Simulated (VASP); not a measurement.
# TiSb2 with LDA: from relaxation to properties, part 6 of 7

Aim: relax TiSb2 with LDA, compute its properties on that cell and hold them against experiment. The start is a cell from a database of measured crystal structures.

VASP 6.6.1, plane waves and PAW; the level of theory is named at each step.

So far. Step 14 (Volume scan with LDA, volume scale 1.06): The pressure falls from -3.87 to -5.49 GPa. The parabola predicted -5.44 GPa, +0.05 GPa off. Step 16 (Fit for LDA): The fitted volume lies +0.15 % from the relaxed one. At a finite cutoff and mesh the minimum of the energy and the zero of the stress don't quite coincide, and the relaxation stops at a threshold. The relaxed cell has a = 6.575, c = 5.687 Å (conventional setting).

### 17. Zone-centre phonons (LDA)

This step: LDA; plane waves and PAW (Ti_sv, Sb) (VASP 6.6.1).

Zone-centre modes test whether the atoms sit at a minimum within this cell. IBRION = 8 takes the force constants from linear response, which needs tightly converged orbitals.

Contents of INCAR:

```
SYSTEM = TiSb2
PREC = Accurate
ENCUT = 400
EDIFF = 1E-08
NELM = 100
ISMEAR = 1
SIGMA = 0.2
LREAL = .FALSE.
ALGO = Normal
GGA = CA
NBANDS = 28
LASPH = .TRUE.
LORBIT = 11
LWAVE = .FALSE.
LCHARG = .FALSE.
KPAR = 4
IBRION = 8
ISIF = 2
```

Contents of POSCAR:

```
TiSb2
1.0
   -3.2874838596      3.2874838596      2.8436838555
    3.2874838596     -3.2874838596      2.8436838555
    3.2874838596      3.2874838596     -2.8436838555
Ti Sb
2 4
Direct
    0.2500000000      0.2500000000      0.0000000000
    0.7500000000      0.7500000000      0.0000000000
    0.6533027737      0.1533027737      0.8066055473
    0.1533027737      0.3466972263      0.5000000000
    0.3466972263      0.8466972263      0.1933944527
    0.8466972263      0.6533027737      0.5000000000
```

Contents of KPOINTS:

```
Automatic mesh
0
Gamma
7 7 7
0 0 0
```

The projector-augmented-wave data sets are Ti_sv and Sb (LDA family, release 64).

The run is started by

```sh
$ mpirun -np 4 vasp_std
```

The program printed:

```text
[... set-up lines as in an earlier step ...]
 entering main loop
       N       E                     dE             d eps       ncg     rms          rms(c)
DAV:   1     0.393126226168E+03    0.39313E+03   -0.16945E+04  2264   0.127E+03
DAV:   2     0.905210253493E+01   -0.38407E+03   -0.37496E+03  2416   0.386E+02
DAV:   3    -0.370304082711E+02   -0.46083E+02   -0.45220E+02  3720   0.119E+02
DAV:   4    -0.413300316436E+02   -0.42996E+01   -0.42791E+01  3496   0.315E+01
DAV:   5    -0.415769840189E+02   -0.24695E+00   -0.24687E+00  3252   0.613E+00    0.146E+01
DAV:   6    -0.404922674471E+02    0.10847E+01   -0.30640E+01  3224   0.345E+01    0.773E+00
DAV:   7    -0.394057306421E+02    0.10865E+01   -0.10920E+01  3176   0.200E+01    0.509E+00
DAV:   8    -0.392705743753E+02    0.13516E+00   -0.94866E-01  2828   0.677E+00    0.650E-01
DAV:   9    -0.392702046744E+02    0.36970E-03   -0.46972E-02  3448   0.168E+00    0.451E-01
DAV:  10    -0.392695942256E+02    0.61045E-03   -0.61961E-03  3388   0.728E-01    0.732E-02
DAV:  11    -0.392695448489E+02    0.49377E-04   -0.76136E-04  3032   0.227E-01    0.536E-02
DAV:  12    -0.392695391398E+02    0.57091E-05   -0.92341E-05  3420   0.595E-02    0.495E-03
DAV:  13    -0.392695393545E+02   -0.21468E-06   -0.25534E-06  3140   0.122E-02    0.217E-03
DAV:  14    -0.392695393565E+02   -0.19804E-08   -0.15710E-07  3156   0.245E-03    0.928E-04
DAV:  15    -0.392695393543E+02    0.22042E-08   -0.36428E-08  2460   0.111E-03
   1 F= -.39269539E+02 E0= -.39272380E+02  d E =0.852271E-02
 Linear response reoptimize wavefunctions to high precision
DAV:   1    -0.392695393579E+02   -0.36480E-08   -0.45890E-09  1932   0.439E-04
DAV:   2    -0.392695393581E+02   -0.12824E-09   -0.77077E-10  1568   0.208E-04
DAV:   3    -0.392695393581E+02    0.27285E-11   -0.28176E-10  1568   0.118E-04
 Linear response DOF=           4
 Linear response progress:
  Degree of freedom:   1/  4
       N       E                     dE             d eps       ncg     rms          rms(c)
RMM:   1    -0.775938327876E+00   -0.77594E+00    0.80467E+00  5609   0.108E+02
RMM:   2    -0.715528628595E+00    0.60410E-01   -0.50811E-01 10516   0.491E+00    0.156E-01
RMM:   3    -0.715559022558E+00   -0.30394E-04   -0.26506E-02 11987   0.111E+00    0.672E-02
RMM:   4    -0.716479615922E+00   -0.92059E-03   -0.97984E-03 14287   0.474E-01    0.244E-02
RMM:   5    -0.717386267370E+00   -0.90665E-03   -0.32380E-03 14500   0.215E-01    0.169E-02
RMM:   6    -0.717669409587E+00   -0.28314E-03   -0.78702E-04 14732   0.103E-01    0.142E-02
RMM:   7    -0.717811145460E+00   -0.14174E-03   -0.24506E-04 14512   0.591E-02    0.126E-02
RMM:   8    -0.718319212522E+00   -0.50807E-03   -0.84644E-05 13453   0.427E-02    0.408E-03
RMM:   9    -0.718245853022E+00    0.73359E-04   -0.42822E-05 14586   0.239E-02    0.167E-03
RMM:  10    -0.718208591914E+00    0.37261E-04   -0.24695E-05 14727   0.154E-02    0.831E-04
RMM:  11    -0.718163253792E+00    0.45338E-04   -0.13534E-05 14372   0.106E-02    0.504E-04
RMM:  12    -0.718174977283E+00   -0.11723E-04   -0.10237E-05 14808   0.763E-03    0.295E-04
RMM:  13    -0.718181956593E+00   -0.69793E-05   -0.75025E-06 14646   0.539E-03    0.192E-04
RMM:  14    -0.718182046696E+00   -0.90103E-07   -0.60653E-06 14705   0.414E-03    0.189E-04
RMM:  15    -0.718182131245E+00   -0.84549E-07   -0.50693E-06 14636   0.331E-03    0.236E-04
RMM:  16    -0.718184971536E+00   -0.28403E-05   -0.40726E-06 14344   0.278E-03    0.192E-04
RMM:  17    -0.718186430194E+00   -0.14587E-05   -0.35777E-06 14163   0.236E-03    0.139E-04
RMM:  18    -0.718186515406E+00   -0.85211E-07   -0.31137E-06 14686   0.202E-03    0.138E-04
RMM:  19    -0.718186516392E+00   -0.98615E-09   -0.28106E-06 14719   0.178E-03    0.140E-04
RMM:  20    -0.718186672115E+00   -0.15572E-06   -0.24421E-06 14305   0.160E-03    0.168E-04
RMM:  21    -0.718186904689E+00   -0.23257E-06   -0.22021E-06 13616   0.149E-03    0.126E-04
RMM:  22    -0.718187305174E+00   -0.40048E-06   -0.18791E-06 13676   0.138E-03    0.769E-05
RMM:  23    -0.718187544813E+00   -0.23964E-06   -0.17523E-06 14069   0.125E-03    0.542E-05
RMM:  24    -0.718187733488E+00   -0.18868E-06   -0.15144E-06 14525   0.114E-03    0.468E-05
RMM:  25    -0.718187830423E+00   -0.96935E-07   -0.14091E-06 14679   0.107E-03    0.427E-05
RMM:  26    -0.718187925404E+00   -0.94981E-07   -0.12333E-06 14268   0.100E-03    0.356E-05
RMM:  27    -0.718187993913E+00   -0.68509E-07   -0.11419E-06 13856   0.969E-04    0.139E-05
RMM:  28    -0.718188064709E+00   -0.70796E-07   -0.99370E-07 14191   0.907E-04    0.531E-06
RMM:  29    -0.718188051920E+00    0.12789E-07   -0.93675E-07 15084   0.853E-04    0.692E-06
RMM:  30    -0.718188076072E+00   -0.24152E-07   -0.84450E-07 15284   0.810E-04    0.944E-06
RMM:  31    -0.718188073221E+00    0.28506E-08   -0.80570E-07 15047   0.775E-04    0.102E-05
RMM:  32    -0.718188093686E+00   -0.20464E-07   -0.70103E-07 15137   0.744E-04    0.111E-05
RMM:  33    -0.718188101366E+00   -0.76800E-08   -0.65830E-07 15095   0.715E-04    0.136E-05
RMM:  34    -0.718188112336E+00   -0.10971E-07   -0.57760E-07 14923   0.688E-04    0.155E-05
RMM:  35    -0.718188129563E+00   -0.17227E-07   -0.53224E-07 14809   0.663E-04    0.166E-05
RMM:  36    -0.718188139991E+00   -0.10428E-07   -0.44731E-07 14806   0.638E-04    0.162E-05
 first order change of Fermi-energy  -0.30108E-03
 force on displaced ion       1 direction 1 : -10.469  -0.000   0.000
 Linear response progress:
  Degree of freedom:   2/  4
       N       E                     dE             d eps       ncg     rms          rms(c)
RMM:   1    -0.648203102414E+00   -0.64820E+00    0.23298E+01  2958   0.112E+02
RMM:   2    -0.594258719099E+00    0.53944E-01   -0.51400E-01  5158   0.462E+00    0.194E-01
RMM:   3    -0.593662152616E+00    0.59657E-03   -0.29911E-02  5788   0.113E+00    0.888E-02
RMM:   4    -0.595305816417E+00   -0.16437E-02   -0.17526E-02  7080   0.484E-01    0.358E-02
RMM:   5    -0.596246301477E+00   -0.94049E-03   -0.22662E-03  7028   0.183E-01    0.102E-02
RMM:   6    -0.596380171155E+00   -0.13387E-03   -0.10283E-03  7264   0.958E-02    0.981E-03
RMM:   7    -0.596654198068E+00   -0.27403E-03   -0.24527E-04  7049   0.537E-02    0.447E-03
RMM:   8    -0.596739072015E+00   -0.84874E-04   -0.95429E-05  7156   0.314E-02    0.171E-03
RMM:   9    -0.596766388407E+00   -0.27316E-04   -0.41267E-05  7158   0.187E-02    0.975E-04
RMM:  10    -0.596739102736E+00    0.27286E-04   -0.23116E-05  7296   0.112E-02    0.496E-04
RMM:  11    -0.596725899371E+00    0.13203E-04   -0.14337E-05  7491   0.748E-03    0.467E-04
RMM:  12    -0.596732702499E+00   -0.68031E-05   -0.10863E-05  7119   0.519E-03    0.222E-04
RMM:  13    -0.596737301017E+00   -0.45985E-05   -0.83585E-06  7230   0.383E-03    0.148E-04
RMM:  14    -0.596739136231E+00   -0.18352E-05   -0.71162E-06  6995   0.302E-03    0.723E-05
RMM:  15    -0.596738661218E+00    0.47501E-06   -0.63492E-06  7264   0.242E-03    0.268E-05
RMM:  16    -0.596738724070E+00   -0.62852E-07   -0.53460E-06  7381   0.202E-03    0.386E-05
RMM:  17    -0.596738873046E+00   -0.14898E-06   -0.50177E-06  7112   0.177E-03    0.198E-05
RMM:  18    -0.596738981102E+00   -0.10806E-06   -0.42298E-06  7193   0.157E-03    0.114E-05
RMM:  19    -0.596739153912E+00   -0.17281E-06   -0.39615E-06  7535   0.140E-03    0.161E-05
RMM:  20    -0.596739030566E+00    0.12335E-06   -0.34704E-06  7032   0.130E-03    0.872E-06
RMM:  21    -0.596739052799E+00   -0.22234E-07   -0.32331E-06  7424   0.119E-03    0.548E-06
RMM:  22    -0.596739154603E+00   -0.10180E-06   -0.30117E-06  7634   0.111E-03    0.106E-05
RMM:  23    -0.596739244528E+00   -0.89925E-07   -0.26747E-06  7335   0.104E-03    0.258E-05
RMM:  24    -0.596739305771E+00   -0.61243E-07   -0.24796E-06  7566   0.980E-04    0.292E-05
RMM:  25    -0.596739357936E+00   -0.52165E-07   -0.22959E-06  7299   0.934E-04    0.277E-05
RMM:  26    -0.596739400895E+00   -0.42959E-07   -0.21073E-06  7564   0.888E-04    0.318E-05
RMM:  27    -0.596739435660E+00   -0.34765E-07   -0.19248E-06  7563   0.850E-04    0.372E-05
RMM:  28    -0.596739486273E+00   -0.50613E-07   -0.18118E-06  7552   0.814E-04    0.401E-05
RMM:  29    -0.596739510839E+00   -0.24565E-07   -0.16876E-06  7530   0.783E-04    0.423E-05
RMM:  30    -0.596739514615E+00   -0.37765E-08   -0.15760E-06  7377   0.757E-04    0.473E-05
RMM:  31    -0.596739531926E+00   -0.17310E-07   -0.14470E-06  7654   0.731E-04    0.510E-05
RMM:  32    -0.596739547222E+00   -0.15296E-07   -0.13552E-06  7659   0.707E-04    0.541E-05
RMM:  33    -0.596739563225E+00   -0.16003E-07   -0.12716E-06  7531   0.685E-04    0.559E-05
 first order change of Fermi-energy   0.16363E-03
 force on displaced ion       1 direction 3 :   0.000   0.000  -9.588
 Linear response progress:
  Degree of freedom:   3/  4
       N       E                     dE             d eps       ncg     rms          rms(c)
RMM:   1    -0.340010999338E-01   -0.34001E-01   -0.11599E-02 11020   0.129E+00
RMM:   2    -0.297001543222E-01    0.43009E-02   -0.70479E-03 12165   0.335E-01    0.647E-02
RMM:   3    -0.297745752562E-01   -0.74421E-04   -0.13633E-03 13453   0.138E-01    0.391E-02
RMM:   4    -0.297964147047E-01   -0.21839E-04   -0.28226E-04 12755   0.744E-02    0.206E-02
RMM:   5    -0.298239235870E-01   -0.27509E-04   -0.94462E-05 13535   0.425E-02    0.546E-03
RMM:   6    -0.298257758338E-01   -0.18522E-05   -0.37358E-05 14624   0.207E-02    0.315E-03
RMM:   7    -0.298307823916E-01   -0.50066E-05   -0.90556E-06 14876   0.105E-02    0.107E-03
RMM:   8    -0.298311182677E-01   -0.33588E-06   -0.49305E-06 15142   0.595E-03    0.600E-04
RMM:   9    -0.298326059007E-01   -0.14876E-05   -0.18895E-06 14677   0.362E-03    0.256E-04
RMM:  10    -0.298331979928E-01   -0.59209E-06   -0.42286E-07 15274   0.220E-03    0.107E-04
RMM:  11    -0.298333487185E-01   -0.15073E-06   -0.82716E-07 15209   0.132E-03    0.662E-05
RMM:  12    -0.298334890893E-01   -0.14037E-06   -0.52469E-07 15266   0.837E-04    0.269E-05
RMM:  13    -0.298335757234E-01   -0.86634E-07   -0.44973E-07 15038   0.555E-04    0.190E-05
RMM:  14    -0.298335466200E-01    0.29103E-07   -0.26264E-07 15275   0.380E-04    0.155E-05
RMM:  15    -0.298335675097E-01   -0.20890E-07   -0.20804E-07 15039   0.278E-04    0.130E-05
RMM:  16    -0.298335954811E-01   -0.27971E-07   -0.10475E-07 14853   0.214E-04    0.476E-06
RMM:  17    -0.298335882615E-01    0.72196E-08   -0.95695E-08 15050   0.171E-04    0.631E-06
 first order change of Fermi-energy   0.49443E-01
 force on displaced ion       3 direction 1 :  -8.899  -0.361   0.000
 Linear response progress:
  Degree of freedom:   4/  4
       N       E                     dE             d eps       ncg     rms          rms(c)
RMM:   1    -0.323678256670E-01   -0.32368E-01   -0.39965E-03 10916   0.121E+00
RMM:   2    -0.297380662794E-01    0.26298E-02   -0.63160E-03 11724   0.307E-01    0.446E-02
RMM:   3    -0.298711879900E-01   -0.13312E-03   -0.11123E-03 13706   0.112E-01    0.259E-02
RMM:   4    -0.299598339630E-01   -0.88646E-04   -0.19011E-04 13652   0.553E-02    0.443E-03
RMM:   5    -0.299579964122E-01    0.18376E-05   -0.61569E-05 14511   0.249E-02    0.302E-03
RMM:   6    -0.299646822627E-01   -0.66859E-05   -0.14686E-05 14660   0.128E-02    0.946E-04
RMM:   7    -0.299624519957E-01    0.22303E-05   -0.48186E-06 15055   0.698E-03    0.370E-04
RMM:   8    -0.299637181476E-01   -0.12662E-05   -0.11816E-06 14658   0.404E-03    0.187E-04
RMM:   9    -0.299639705533E-01   -0.25241E-06   -0.41968E-07 15144   0.234E-03    0.113E-04
RMM:  10    -0.299642185581E-01   -0.24800E-06    0.47705E-07 14854   0.143E-03    0.477E-05
RMM:  11    -0.299642150361E-01    0.35220E-08   -0.20783E-07 15088   0.890E-04    0.287E-05
RMM:  12    -0.299642671098E-01   -0.52074E-07   -0.31127E-08 15080   0.576E-04    0.818E-06
RMM:  13    -0.299642736724E-01   -0.65626E-08   -0.32290E-08 15289   0.383E-04    0.787E-06
 first order change of Fermi-energy  -0.10849E-03
 force on displaced ion       3 direction 3 :   0.001   0.001  -4.699
 Linear response finished
```

It took 8.9 min on 4 MPI ranks of Intel Xeon Platinum 8259CL at 2.50GHz (Skylake/Cascade Lake), shared host; peak memory 2.3 GiB; 35 min of CPU time.

(Continued in part 7 of 7.)

[Lines on the potential files, build, host, timing and source positions are cut from VASP's logs without a mark.]

[Logs are printed without paths, hosts, clocks, repeated set-up lines and the standing remarks that a program may print on its own settings, such as how far it seeks lower states.]

[Hosts, paths, dates, database ids (printed as entryN), source tags and the programs' standing remarks are cut or masked in the printed files.]

[A measured line is paired with the nearest computed mode of its activity, which favours agreement.]

[In band tables of VASP the shares of atoms and orbitals are scaled to a sum of 1 inside the atoms' spheres.]
